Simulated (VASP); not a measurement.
# Zn on the In site in InP, part 5 of 8

Aim: the formation energy and local structure of Zn on the In site in InP. The start is a cell from a database of measured crystal structures.

VASP 6.6.1, plane waves and PAW; the level of theory is named at each step.

So far. Step 2 (Relaxing the host crystal): The run ended after 3 ionic steps, 0.015 eV below its first step, once forces and stress met EDIFFG = -0.02. Step 4 (The perfect supercell): The perfect cell has a gap of 0.48 eV on this mesh, with its valence-band top at 3.456 eV, and charged states follow.

The database entry behind the starting cell differs from later determinations by our own check (0.1 to 0.3 % short, probably kX units), so it need not match the best structure at ambient conditions.

## Step 5: Reference Zn

This step: PBEsol; plane waves and PAW (Zn) (VASP 6.6.1).

System of this step: Zn. Symmetry: P6_3/mmc, No. 194, hexagonal system. Conventional cell: a = 2.660 Å, b = 2.660 Å, c = 4.937 Å, α = 90.00°, β = 90.00°, γ = 120.00°. Nearest to Zn lie 12 Zn at 2.66 to 2.91 Å.

The reference for Zn is its crystal, relaxed at the cutoff of the large cell.

INCAR

```
SYSTEM = Zn
PREC = Normal
ENCUT = 300
EDIFF = 1E-05
NELM = 120
ISMEAR = 1
SIGMA = 0.1
LREAL = Auto
ALGO = Fast
GGA = PS
NBANDS = 18
LORBIT = 11
LWAVE = .FALSE.
LCHARG = .FALSE.
KPAR = 8
IBRION = 2
NSW = 25
ISIF = 3
EDIFFG = -0.02
POTIM = 0.4
```

POSCAR

```
Zn
1.0
    2.6600000000      0.0000000000      0.0000000000
   -1.3300000000      2.3036275741      0.0000000000
    0.0000000000      0.0000000000      4.9369600000
Zn
2
Direct
    0.0000000000      0.0000000000      0.0000000000
    0.3333333333      0.6666666667      0.5000000000
```

KPOINTS

```
Automatic mesh
0
Gamma
11 11 6
0 0 0
```

PAW data sets: Zn (PBE family, release 64).

The run is started by

```console
$ mpirun -np 8 vasp_std
```

What it wrote:

```text
[banner, memory and clock lines left out]
running    8 mpi-ranks, on    1 nodes
 distrk:  each k-point on    1 cores,    8 groups
 distr:  one band on    1 cores,    1 groups

 POSCAR found type information on POSCAR Zn
 POSCAR found :  1 types and       2 ions
 [... a notice as in an earlier step ...]

|                                                                             |
|               ----> ADVICE to this user running VASP <----                  |
|                                                                             |
|     You have a (more or less) 'small supercell' and for smaller cells       |
|     it is recommended to use the reciprocal-space projection scheme!        |
|     The real-space optimization is not efficient for small cells and it     |
|     is also less accurate ...                                               |
|     Therefore, set LREAL=.FALSE. in the INCAR file.                         |
|                                                                             |

 [... a notice as in an earlier step ...]

 LDA part: xc-table for (Slater+PW92), standard interpolation
 POSCAR, INCAR and KPOINTS ok, starting setup
 FFT: planning ... GRIDC
 FFT: planning ... GRID_SOFT
 FFT: planning ... GRID
 WAVECAR not read
 entering main loop
       N       E                     dE             d eps       ncg     rms          rms(c)
DAV:   1     0.848634045938E+02    0.84863E+02   -0.91310E+03  2360   0.147E+03
DAV:   2    -0.531987537901E+00   -0.85395E+02   -0.83662E+02  2330   0.240E+02
DAV:   3    -0.340205553315E+01   -0.28701E+01   -0.28627E+01  2586   0.520E+01
DAV:   4    -0.341342678917E+01   -0.11371E-01   -0.11370E-01  2584   0.338E+00
DAV:   5    -0.341344018033E+01   -0.13391E-04   -0.13391E-04  2496   0.100E-01    0.417E+00
RMM:   6    -0.315013531882E+01    0.26330E+00   -0.10561E+00  2304   0.122E+01    0.312E+00
RMM:   7    -0.313744615044E+01    0.12689E-01   -0.29586E-02  2304   0.241E+00    0.158E+00
RMM:   8    -0.312982266210E+01    0.76235E-02   -0.55170E-03  2304   0.563E-01    0.117E-01
RMM:   9    -0.312974227850E+01    0.80384E-04   -0.15639E-03  2304   0.549E-01    0.861E-02
RMM:  10    -0.312970992217E+01    0.32356E-04   -0.14634E-04  2287   0.122E-01    0.420E-03
RMM:  11    -0.312971076109E+01   -0.83892E-06   -0.97523E-06  1374   0.270E-02
   1 F= -.31297108E+01 E0= -.31297347E+01  d E =-.312971E+01
 curvature:   0.00 expect dE= 0.000E+00 dE for cont linesearch  0.000E+00
 trial: gam= 0.00000 g(F)=  0.845E-48 g(S)=  0.497E-01 ort = 0.000E+00 (trialstep = 0.100E+01)
 search vector abs. value=  0.497E-01
 bond charge predicted
       N       E                     dE             d eps       ncg     rms          rms(c)
DAV:   1    -0.427291619902E+01   -0.11432E+01   -0.99911E+00  2448   0.562E+01    0.765E+00
RMM:   2    -0.328507545936E+01    0.98784E+00   -0.37056E+00  2305   0.245E+01    0.232E+00
RMM:   3    -0.319841547476E+01    0.86660E-01   -0.17390E-01  2304   0.556E+00    0.139E+00
RMM:   4    -0.315726872750E+01    0.41147E-01   -0.14273E-02  2304   0.889E-01    0.117E-01
RMM:   5    -0.315693603387E+01    0.33269E-03   -0.19238E-03  2304   0.587E-01    0.713E-02
RMM:   6    -0.315695424058E+01   -0.18207E-04   -0.24903E-04  2300   0.145E-01    0.176E-02
RMM:   7    -0.315695295259E+01    0.12880E-05   -0.36801E-05  1826   0.754E-02
   2 F= -.31569530E+01 E0= -.31569320E+01  d E =-.272422E-01
[... from here on, the cycles between the ionic steps are left out ...]
   3 F= -.31573104E+01 E0= -.31572565E+01  d E =-.275997E-01
   4 F= -.31557830E+01 E0= -.31556628E+01  d E =-.260722E-01
   5 F= -.31570380E+01 E0= -.31569551E+01  d E =-.273273E-01
   6 F= -.31572158E+01 E0= -.31571444E+01  d E =-.275050E-01
   7 F= -.31572883E+01 E0= -.31572256E+01  d E =-.275775E-01
   8 F= -.31618974E+01 E0= -.31618227E+01  d E =-.460913E-02
   9 F= -.31671124E+01 E0= -.31670006E+01  d E =-.982414E-02
  10 F= -.31698959E+01 E0= -.31697101E+01  d E =-.126076E-01
  11 F= -.31785181E+01 E0= -.31784434E+01  d E =-.212299E-01
  12 F= -.31770152E+01 E0= -.31767242E+01  d E =-.197270E-01
  13 F= -.31832723E+01 E0= -.31831131E+01  d E =-.259840E-01
  14 F= -.31810621E+01 E0= -.31808577E+01  d E =0.221018E-02
  15 F= -.31852614E+01 E0= -.31850929E+01  d E =-.198905E-02
  16 F= -.31851781E+01 E0= -.31850077E+01  d E =-.190576E-02
  17 F= -.31852142E+01 E0= -.31850447E+01  d E =-.194191E-02
  18 F= -.31852459E+01 E0= -.31850770E+01  d E =-.197354E-02
  19 F= -.31852378E+01 E0= -.31850685E+01  d E =-.196549E-02
  20 F= -.31852541E+01 E0= -.31850732E+01  d E =-.162760E-04
  21 F= -.31854216E+01 E0= -.31852425E+01  d E =-.183839E-03
 curvature:  -0.66 expect dE=-0.367E-03 dE for cont linesearch -0.196E-03
 ZBRENT: interpolating
 opt :   0.6084  next Energy=    -3.185320 (dE=-0.819E-04)
 bond charge predicted
       N       E                     dE             d eps       ncg     rms          rms(c)
DAV:   1    -0.318636753156E+01   -0.94522E-03   -0.11972E-02  2540   0.171E+00    0.224E-01
RMM:   2    -0.318551922752E+01    0.84830E-03   -0.25397E-03  2304   0.605E-01    0.884E-02
RMM:   3    -0.318540520857E+01    0.11402E-03   -0.11412E-04  2304   0.124E-01    0.501E-02
RMM:   4    -0.318535204359E+01    0.53165E-04   -0.44796E-05  2044   0.568E-02    0.715E-03
RMM:   5    -0.318535188592E+01    0.15768E-06   -0.10193E-05  1378   0.416E-02
  22 F= -.31853519E+01 E0= -.31851769E+01  d E =-.114081E-03
 curvature:  -0.28 expect dE=-0.605E-05 dE for cont linesearch -0.437E-06
 trial: gam= 0.00000 g(F)=  0.346E-44 g(S)=  0.220E-04 ort =-0.203E-04 (trialstep = 0.213E+01)
 search vector abs. value=  0.220E-04
 reached required accuracy - stopping structural energy minimisation
```

The job ended after 9.4 s (8 MPI ranks of AMD EPYC 9R45, shared host; peak memory 0.77 GiB).

Parts of OUTCAR (step 5):

```text
   k-points           NKPTS =     64   k-points in BZ     NKDIM =     64   number of bands    NBANDS=     18

   ENCUT  =  300.0 eV  22.05 Ry    4.70 a.u.   3.76  3.76  6.97*2*pi/ulx,y,z

   NELECT =      24.0000    total number of electrons

 E-fermi :   3.7089

 k-point     1 :       0.0000    0.0000    0.0000
  band No.  band energies     occupation
    ...
      9      -3.9649      2.00000
     10      -3.5528      2.00000
     11      -3.5528      2.00000
     12       0.1776      2.00000
     13       2.1679      2.00000
     14      19.6779      0.00000
     15      19.6780      0.00000
     16      21.6320      0.00000
     17      21.7264      0.00000
     18      22.6010      0.00000

  Total       -0.0232191     -0.0232191     -0.0078314     -0.0000000      0.0000000      0.0000000
  in kB       -1.3356001     -1.3356001     -0.4504757     -0.0000000      0.0000000      0.0000000
  external PRESSURE =      -1.0405586 kB  Pullay stress =       0.0000000 kB

 POSITION                                       TOTAL-FORCE (eV/Angst)
 -----------------------------------------------------------------------------------
      0.00000      0.00000      0.00000        -0.000000      0.000000     -0.000000
     -0.00000      1.55400      2.21970         0.000000     -0.000000      0.000000
 -----------------------------------------------------------------------------------
    total drift:                                0.000000     -0.000000     -0.000000

  FREE ENERGIE OF THE ION-ELECTRON SYSTEM (eV)
  ---------------------------------------------------
  free  energy   TOTEN  =        -3.1853518859 eV

  energy  without entropy=       -3.1848268857  energy(sigma->0) =       -3.18517689

[... 1 part as in an earlier step ...]

[... 15 further parts left out ...]
```

The k-mesh is coarse for a metal.

Relaxation path:

```
step  energy less that of the first step (eV)  largest force (eV/Å)  pressure (GPa)  volume (Å³)
   1                                   0.0000                0.0000           -4.89        30.25
   2                                  -0.0272                0.0000           -0.46        28.66
   3                                  -0.0276                0.0000           -0.53        28.47
   4                                  -0.0261                0.0000            1.03        28.07
   5                                  -0.0273                0.0000            0.57        28.30
   6                                  -0.0275                0.0000            0.72        28.37
   7                                  -0.0276                0.0000            0.49        28.42
   8                                  -0.0322                0.0000            0.11        28.33
   9                                  -0.0374                0.0000            0.20        28.20
  10                                  -0.0402                0.0000            0.11        27.93
  11                                  -0.0488                0.0000            2.63        27.31
  12                                  -0.0473                0.0000            1.44        27.72
  13                                  -0.0536                0.0000            1.27        27.51
  14                                  -0.0514                0.0000           -1.13        28.47
  15                                  -0.0556                0.0000           -0.08        27.83
  16                                  -0.0555                0.0000            0.21        27.79
  17                                  -0.0555                0.0000            0.46        27.80
  18                                  -0.0555                0.0000            0.07        27.82
  19                                  -0.0555                0.0000            0.39        27.81
  20                                  -0.0555                0.0000           -0.07        27.98
  21                                  -0.0557                0.0000           -0.56        27.89
  22                                  -0.0556                0.0000           -0.10        27.85
```

```csv
"conventional cell, symmetrised",before,after,change
a (Å),2.660,2.692,+1.2 %
b (Å),2.660,2.692,+1.2 %
c (Å),4.937,4.439,-10.1 %
volume (Å³/atom),15.13,13.93,-7.9 %
```

The relaxed structure:

```cif
data_structure
_symmetry_space_group_name_H-M 'P 1'
_symmetry_Int_Tables_number 1
_cell_length_a 2.6916
_cell_length_b 2.6916
_cell_length_c 4.4394
_cell_angle_alpha 90.000
_cell_angle_beta 90.000
_cell_angle_gamma 120.000
_cell_volume 27.85
loop_
_atom_site_label
_atom_site_type_symbol
_atom_site_fract_x
_atom_site_fract_y
_atom_site_fract_z
_atom_site_occupancy
Zn1 Zn 0.00000 0.00000 0.00000 1
Zn2 Zn 0.33333 0.66667 0.50000 1
```

This step gave:

```yaml
electronic_cycles: 131
electrons: 24
free_energy_toten: -3.185 eV
energy_at_zero_smearing: -3.185 eV
fermi_energy: 3.709 eV
labelled_metallic_from_the_levels_on_this_mesh: yes
```

The run ended after 22 ionic steps, 0.056 eV below its first step, once forces and stress met EDIFFG = -0.02.

The edges of the cell as typed change unequally, by -10.1 to +1.2 %. In a metal that hangs on the k mesh, which was not refined here; the energy is less touched by it than the shape.

Energy at zero smearing: -3.18518 eV.

## Step 6: Reference In

This step: PBEsol; plane waves and PAW (In) (VASP 6.6.1).

System of this step: In. It takes space group I4/mmm (No. 139, tetragonal). Conventional cell: a = 3.246 Å, b = 3.246 Å, c = 4.939 Å, α = 90.00°, β = 90.00°, γ = 90.00°. Nearest to In lie 12 In at 3.25 to 3.37 Å.

The reference for In is its crystal, relaxed at the cutoff of the large cell.

INCAR: that of step 5 with these lines changed.

```diff
@@ -1,2 +1,2 @@
-SYSTEM = Zn
+SYSTEM = In
 PREC = Normal
@@ -10,3 +10,3 @@
 GGA = PS
-NBANDS = 18
+NBANDS = 7
 LORBIT = 11
```

POSCAR

```
In
1.0
   -1.6228100628      1.6228100628      2.4694200000
    1.6228100628     -1.6228100628      2.4694200000
    1.6228100628      1.6228100628     -2.4694200000
In
1
Direct
    0.0000000000      0.0000000000      0.0000000000
```

KPOINTS

```
Automatic mesh
0
Gamma
11 11 11
0 0 0
```

Potentials, in the order of the species: In (PBE family, release 64).

The run is started by

```console
$ mpirun -np 8 vasp_std
```

What it wrote:

```text
[banner, memory and clock lines left out]
running    8 mpi-ranks, on    1 nodes
 distrk:  each k-point on    1 cores,    8 groups
 distr:  one band on    1 cores,    1 groups

 POSCAR found type information on POSCAR In
 POSCAR found :  1 types and       1 ions
 [... a notice as in an earlier step ...]

 [... a notice as in an earlier step ...]

 [... a notice as in an earlier step ...]

 LDA part: xc-table for (Slater+PW92), standard interpolation
 POSCAR, INCAR and KPOINTS ok, starting setup
 FFT: planning ... GRIDC
 FFT: planning ... GRID_SOFT
 FFT: planning ... GRID
 WAVECAR not read
 entering main loop
       N       E                     dE             d eps       ncg     rms          rms(c)
DAV:   1    -0.142128064504E+01   -0.14213E+01   -0.60446E+02  1848   0.155E+02
DAV:   2    -0.299023401461E+01   -0.15690E+01   -0.14961E+01  2324   0.177E+01
DAV:   3    -0.300044565329E+01   -0.10212E-01   -0.10210E-01  2226   0.153E+00
DAV:   4    -0.300045449044E+01   -0.88371E-05   -0.88370E-05  2744   0.497E-02
DAV:   5    -0.300045449301E+01   -0.25741E-08   -0.28106E-08  2233   0.578E-04    0.251E+00
RMM:   6    -0.298198090075E+01    0.18474E-01   -0.16624E-03  1764   0.173E-01    0.144E+00
RMM:   7    -0.296931476267E+01    0.12666E-01   -0.68286E-03  1846   0.344E-01    0.182E-01
RMM:   8    -0.296942330643E+01   -0.10854E-03   -0.31263E-04  1764   0.879E-02    0.615E-02
RMM:   9    -0.296941454730E+01    0.87591E-05   -0.60444E-05  1741   0.371E-02
   1 F= -.29694145E+01 E0= -.29694625E+01  d E =-.296941E+01
 curvature:   0.00 expect dE= 0.000E+00 dE for cont linesearch  0.000E+00
 trial: gam= 0.00000 g(F)=  0.454E-65 g(S)=  0.716E-03 ort = 0.000E+00 (trialstep = 0.100E+01)
 search vector abs. value=  0.716E-03
 bond charge predicted
       N       E                     dE             d eps       ncg     rms          rms(c)
DAV:   1    -0.297000734736E+01   -0.58404E-03   -0.46597E-03  2548   0.221E-01    0.656E-02
RMM:   2    -0.296995259551E+01    0.54752E-04   -0.45905E-05  1685   0.408E-02    0.366E-02
RMM:   3    -0.296991911649E+01    0.33479E-04   -0.33218E-05  1760   0.251E-02    0.974E-03
RMM:   4    -0.296991941571E+01   -0.29922E-06   -0.25922E-06   972   0.915E-03
   2 F= -.29699194E+01 E0= -.29699351E+01  d E =-.504868E-03
[...]
3 F= -.29699818E+01 E0= -.29699711E+01  d E =-.567235E-03
[...]
4 F= -.29699858E+01 E0= -.29699671E+01  d E =-.571248E-03
[...]
5 F= -.29703110E+01 E0= -.29702349E+01  d E =-.325182E-03
[...]
6 F= -.29712276E+01 E0= -.29711622E+01  d E =-.124180E-02
[...]
7 F= -.29713083E+01 E0= -.29712095E+01  d E =-.132249E-02
 curvature:  -1.97 expect dE=-0.145E-03 dE for cont linesearch -0.431E-06
 trial: gam= 0.10974 g(F)=  0.733E-65 g(S)=  0.737E-04 ort =-0.798E-05 (trialstep = 0.211E+01)
 search vector abs. value=  0.755E-04
 bond charge predicted
       N       E                     dE             d eps       ncg     rms          rms(c)
DAV:   1    -0.297139684126E+01   -0.87451E-04   -0.21066E-03  2415   0.144E-01    0.525E-02
RMM:   2    -0.297136258307E+01    0.34258E-04   -0.15989E-05  1404   0.241E-02    0.286E-02
RMM:   3    -0.297134048130E+01    0.22102E-04   -0.18242E-05  1619   0.182E-02    0.726E-03
RMM:   4    -0.297134104311E+01   -0.56181E-06   -0.16480E-06   909   0.720E-03
   8 F= -.29713410E+01 E0= -.29712363E+01  d E =-.327567E-04
 trial-energy change:   -0.000033  1 .order   -0.000040   -0.000154    0.000075
 step:   1.4221(harm=  1.4221)  dis= 0.00000  next Energy=    -2.971360 (dE=-0.518E-04)
 reached required accuracy - stopping structural energy minimisation
```

Elapsed: 2.4 s, on 8 MPI ranks; peak memory 0.7 GiB.

OUTCAR, selected parts (step 6):

```text
   k-points           NKPTS =    126   k-points in BZ     NKDIM =    126   number of bands    NBANDS=      7

   ENCUT  =  300.0 eV  22.05 Ry    4.70 a.u.   4.76  4.76  4.76*2*pi/ulx,y,z

   NELECT =       3.0000    total number of electrons

 E-fermi :   4.9664

 k-point     1 :       0.0000    0.0000    0.0000
  band No.  band energies     occupation
      1      -4.7011      2.00000
      2      15.6533      0.00000
      3      15.6533      0.00000
      4      15.7626      0.00000
      5      16.5429      0.00000
      6      17.8721      0.00000
    ...

  Total       -0.0139991     -0.0139991     -0.0064688      0.0000000     -0.0000000      0.0000000
  in kB       -0.8696107     -0.8696107     -0.4018374      0.0000000     -0.0000000      0.0000000
  external PRESSURE =      -0.7136863 kB  Pullay stress =       0.0000000 kB

 POSITION                                       TOTAL-FORCE (eV/Angst)
 -----------------------------------------------------------------------------------
     -1.63482      1.63482      2.41263         0.000000     -0.000000      0.000000
 -----------------------------------------------------------------------------------
    total drift:                                0.000000      0.000000     -0.000000

  FREE ENERGIE OF THE ION-ELECTRON SYSTEM (eV)
  ---------------------------------------------------
  free  energy   TOTEN  =        -2.9713410431 eV

  energy  without entropy=       -2.9710267775  energy(sigma->0) =       -2.97123629

[... 1 part as in an earlier step ...]

[... 15 further parts left out ...]
```

CONTCAR:

```
In
   1.00000000000000
    -1.6348150827932986    1.6348150827932986    2.4126251560132674
     1.6348150827932986   -1.6348150827932986    2.4126251560132674
     1.6348150827932986    1.6348150827932986   -2.4126251560132674
  In
     1
Direct
     1.0000000000000000    0.0000000000000000    0.0000000000000000
```

This run has no spin polarisation. Its electron count is odd, so without a moment it is a metal by construction. The run keeps the 16 symmetry operations of its start, so it cannot find a distortion of lower symmetry.

Relaxation path:

| step | energy less that of the first step (eV) | largest force (eV/Å) | pressure (GPa) | volume (Å³) |
| --- | --- | --- | --- | --- |
| 1 | 0.0000 | 0.0000 | -0.43 | 26.01 |
| 2 | -0.0005 | 0.0000 | -0.06 | 25.80 |
| 3 | -0.0006 | 0.0000 | 0.08 | 25.71 |
| 4 | -0.0006 | 0.0000 | 0.11 | 25.68 |
| 5 | -0.0009 | 0.0000 | 0.11 | 25.67 |
| 6 | -0.0018 | 0.0000 | 0.14 | 25.65 |
| 7 | -0.0019 | 0.0000 | 0.16 | 25.64 |
| 8 | -0.0019 | 0.0000 | -0.07 | 25.79 |

```
conventional cell, symmetrised  before  after  change
                         a (Å)   3.246  3.270  +0.7 %
                         b (Å)   3.246  3.270  +0.7 %
                         c (Å)   4.939  4.825  -2.3 %
              volume (Å³/atom)   26.01  25.79  -0.8 %
```

Final coordinates:

```xyz
1
Lattice="-1.6348 1.6348 2.4126 1.6348 -1.6348 2.4126 1.6348 1.6348 -2.4126" Properties=species:S:1:pos:R:3 pbc="T T T"
In    0.0000    0.0000    0.0000
```

This step gave:

* electronic cycles: 30
* electrons: 3
* free energy (TOTEN): -2.971 eV
* energy at zero smearing: -2.971 eV
* Fermi energy: 4.966 eV

The run ended after 8 ionic steps, 0.002 eV below its first step, once forces and stress met EDIFFG = -0.02.

Energy at zero smearing: -2.97124 eV.

(Continued in part 6 of 8.)

[Lines on the potential files, build, host, timing and source positions are cut from VASP's logs without a mark.]

[Logs are printed without paths, hosts, clocks, repeated set-up lines and the standing remarks that a program may print on its own settings, such as how far it seeks lower states.]

[Hosts, paths, dates, database ids (printed as entryN), source tags and the programs' standing remarks are cut or masked in the printed files.]

[In band tables of VASP the shares of atoms and orbitals are scaled to a sum of 1 inside the atoms' spheres.]

[Runs that stopped without an error message from VASP are left out.]
